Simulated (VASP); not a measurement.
**LaP in VASP 6.6.1, single-point calculation**

INCAR

```
NBANDS = 15
GGA = PE
ISMEAR = -1
IVDW = 12
LREAL = .FALSE.
PREC = Low
ALGO = All
ISIF = 2
SIGMA = 0.02
ENCUT = 520
NELM = 72
LCHARG = .FALSE.
IBRION = -1
LASPH = .TRUE.
LWAVE = .FALSE.
NSW = 0
EDIFF = 1E-7
```

KPOINTS

```
KPOINTS created by Atomic Simulation Environment
0
Gamma
8 8 8
0 0 0
```

POSCAR

```
La P
 1.0000000000000000
     0.0000000000000000    3.0374387733999999    3.1850582976999999
     3.0374387733999999    0.0000000000000000    3.1850582976999999
     3.0374387733999999    3.0374387733999999    0.0000000000000000
 La  P
   1   1
Cartesian
  0.0000000000000000  0.0000000000000000  0.0000000000000000
  3.0374387733999999  3.0374387733999999  3.1850582976999999
```

The recommended PBE PAW datasets give the neutral cell 16 valence electrons.

Command

```
mpirun -np 1 vasp_std
```

OSZICAR

```
N       E                     dE             d eps       ncg     rms           ort
DAV:   1     0.129658255437E+03    0.12966E+03   -0.69623E+03   885   0.168E+03
DAV:   2     0.327230097896E+00   -0.12933E+03   -0.11808E+03   885   0.198E+02
DAV:   3    -0.131156321587E+02   -0.13443E+02   -0.12990E+02   885   0.101E+02
DAV:   4    -0.137225001835E+02   -0.60687E+00   -0.60339E+00   885   0.173E+01
DAV:   5    -0.137440089835E+02   -0.21509E-01   -0.21503E-01   885   0.281E+00
SDA:   6    -0.126636912872E+02    0.10803E+01   -0.21503E-01   885   0.308E+01   0.000E+00
CGA:   7    -0.131658311677E+02   -0.50214E+00   -0.49947E+00   885   0.757E+00  -0.339E-02
CGA:   8    -0.132991421596E+02   -0.13331E+00   -0.13366E+00   885   0.364E+00   0.109E-01
CGA:   9    -0.133268095566E+02   -0.27667E-01   -0.27818E-01   885   0.141E+00   0.245E-03
CGA:  10    -0.133451485761E+02   -0.18339E-01   -0.18359E-01   885   0.110E+00   0.233E-03
...
CGA:  28    -0.133818107067E+02   -0.28725E-05   -0.28990E-05   885   0.542E-05  -0.236E-06
CGA:  29    -0.133818126140E+02   -0.19073E-05   -0.19095E-05   885   0.364E-05  -0.251E-07
CGA:  30    -0.133818138224E+02   -0.12083E-05   -0.11972E-05   885   0.210E-05   0.219E-06
CGA:  31    -0.133818145231E+02   -0.70078E-06   -0.69252E-06   885   0.114E-05   0.302E-06
CGA:  32    -0.133818149295E+02   -0.40633E-06   -0.40036E-06   885   0.641E-06   0.251E-06
SDA:  33    -0.133818151769E+02   -0.24745E-06   -0.24429E-06   885   0.378E-06   0.170E-06
CGA:  34    -0.133818153051E+02   -0.12814E-06   -0.12791E-06   885   0.215E-06   0.427E-08
CGA:  35    -0.133818154179E+02   -0.11282E-06   -0.10651E-06   885   0.184E-06   0.290E-07
SDA:  36    -0.133818155002E+02   -0.82291E-07   -0.79438E-07   885   0.106E-06   0.482E-07
   1 F= -.14113992E+02 E0= -.14113871E+02  d E =-.241745E-03
```

Standard output (part)

```
POSCAR found type information on POSCAR LaP
 POSCAR found :  2 types and       2 ions
 LDA part: xc-table for (Slater+PW92), standard interpolation
 POSCAR, INCAR and KPOINTS ok, starting setup
 WAVECAR not read
 entering main loop
 gam= 0.000 g(H,U,f)=  0.285E+01 0.230E+00 0.204E-06 ort(H,U,f) = 0.000E+00 0.000E+00 0.000E+00
 gam= 0.000 trial= 0.400  step=  0.3241 mean=  0.4000
 gam= 0.246 g(H,U,f)=  0.712E+00 0.457E-01 0.604E-04 ort(H,U,f) =-0.115E+00 0.112E+00 0.151E-03
 gam= 0.246 trial= 0.392  step=  0.3533 mean=  0.3924
 gam= 0.480 g(H,U,f)=  0.357E+00 0.566E-02 0.734E-03 ort(H,U,f) =-0.207E-01 0.276E-01 0.396E-02
 gam= 0.480 trial= 0.389  step=  0.1508 mean=  0.3885
 gam= 0.388 g(H,U,f)=  0.139E+00 0.199E-02 0.394E-03 ort(H,U,f) =-0.135E-01 0.110E-01 0.270E-02
 gam= 0.388 trial= 0.365  step=  0.2597 mean=  0.3647
 gam= 0.780 g(H,U,f)=  0.110E+00 0.405E-03 0.305E-04 ort(H,U,f) =-0.260E-02 0.250E-02 0.328E-03
 gam= 0.780 trial= 0.354  step=  0.3335 mean=  0.3542
 gam= 0.646 g(H,U,f)=  0.708E-01 0.361E-03 0.782E-04 ort(H,U,f) = 0.217E-02-0.173E-02-0.427E-03
 gam= 0.646 trial= 0.352  step=  0.2482 mean=  0.3522
 gam= 0.414 g(H,U,f)=  0.285E-01 0.896E-03 0.148E-03 ort(H,U,f) = 0.184E-02-0.168E-02-0.278E-03
 gam= 0.414 trial= 0.342  step=  0.2560 mean=  0.3418
 gam= 0.377 g(H,U,f)=  0.101E-01 0.860E-03 0.140E-03 ort(H,U,f) =-0.256E-03 0.144E-03 0.304E-04
 gam= 0.377 trial= 0.333  step=  0.3970 mean=  0.3332
...
```

From OUTCAR

```
k-points           NKPTS =     59   k-points in BZ     NKDIM =     59   number of bands    NBANDS=     15

   NELECT =      16.0000    total number of electrons

   dimension x,y,z NGX =    28 NGY =   28 NGZ =   24
   dimension x,y,z NGXF=    28 NGYF=   28 NGZF=   28

  energy-cutoff  :      520.00
  volume of cell :       58.77
      direct lattice vectors                 reciprocal lattice vectors
     0.000000000  3.037438773  3.185058298    -0.164612372  0.164612372  0.156982998
     3.037438773  0.000000000  3.185058298     0.164612372 -0.164612372  0.156982998
     3.037438773  3.037438773  0.000000000     0.164612372  0.164612372 -0.156982998

 k-points in reciprocal lattice and weights: KPOINTS created by Atomic Simulation Env
   0.00000000  0.00000000  0.00000000       0.002
   0.12500000  0.00000000  0.00000000       0.016
   0.25000000  0.00000000  0.00000000       0.016
   0.37500000  0.00000000  0.00000000       0.016
   0.50000000  0.00000000  0.00000000       0.008
   0.12500000  0.12500000  0.00000000       0.004
   0.25000000  0.12500000  0.00000000       0.016
   0.37500000  0.12500000  0.00000000       0.016
   ...

 E-fermi :   5.9141

 k-point     1 :       0.0000    0.0000    0.0000
  band No.  band energies     occupation
      1     -26.2024      2.00000
      2      -9.7398      2.00000
      3      -9.7274      2.00000
      4      -9.7274      2.00000
      5      -3.1877      2.00000
      6       5.8418      1.94748
      7       5.9526      0.25463
      8       5.9526      0.25459
      9       7.3925      0.00000
     10       7.7566      0.00000
     11       7.7566      0.00000
     12       8.1432      0.00000
     13       8.2815      0.00000
     14       8.5082      0.00000
     15       8.7355      0.00000

 k-point     2 :       0.1250    0.0000    0.0000
  band No.  band energies     occupation
      1     -26.1975      2.00000
      2      -9.8139      2.00000
      3      -9.7445      2.00000
      4      -9.7308      2.00000
      5      -3.0165      2.00000
      6       5.2629      2.00000
      7       5.5060      2.00000
      8       5.5638      2.00000
      9       7.5388      0.00000
     10       7.7815      0.00000
     11       7.9117      0.00000
     12       8.3851      0.00000
     13       8.4583      0.00000
     14       8.5821      0.00000
     15       8.7419      0.00000

 k-point     3 :       0.2500    0.0000    0.0000
  band No.  band energies     occupation
      1     -26.1856      2.00000
      2     -10.0023      2.00000
      3      -9.7649      2.00000
      4      -9.7388      2.00000
      5      -2.5937      2.00000
      6       4.1730      2.00000
      7       4.8836      2.00000
      8       4.9204      2.00000
      9       7.7026      0.00000
     10       8.1042      0.00000
     11       8.2063      0.00000
     12       8.5475      0.00000
     13       8.6188      0.00000
     14       8.6192      0.00000
     15       8.7434      0.00000

 ...

  Total      -1.51954    -1.51954    -3.09455     0.00000     0.00000     0.00000
  in kB     -41.42490   -41.42490   -84.36178     0.00000     0.00000     0.00000
  external pressure =      -55.74 kB  Pullay stress =        0.00 kB

 POSITION                                       TOTAL-FORCE (eV/Angst)
 -----------------------------------------------------------------------------------
      0.00000      0.00000      0.00000        -0.000000     -0.000000      0.000000
      3.03744      3.03744      3.18506         0.000000      0.000000      0.000000
 -----------------------------------------------------------------------------------
    total drift:                               -0.000000      0.000000     -0.000000

  FREE ENERGIE OF THE ION-ELECTRON SYSTEM (eV)
  ---------------------------------------------------
  free  energy   TOTEN  =       -14.1139916279 eV

  energy  without entropy=      -14.1137498834  energy(sigma->0) =      -14.11387076
```

It converged. Results: gap between bands v and c on the k mesh -0.05 eV (bands overlap: a metal); least direct gap on the k mesh 0.18 eV; pressure -5.6 GPa. Band v is the last that the valence electrons fill when counted band by band, and c is the next.

On sound settings PBE gives a gap of -0.05 eV on its mesh and a pressure of -3.5 GPa for the intended cell.

The run took about 52 s on one core of a shared host (Intel Xeon Platinum 8488C) and held 0.21 GiB at most.
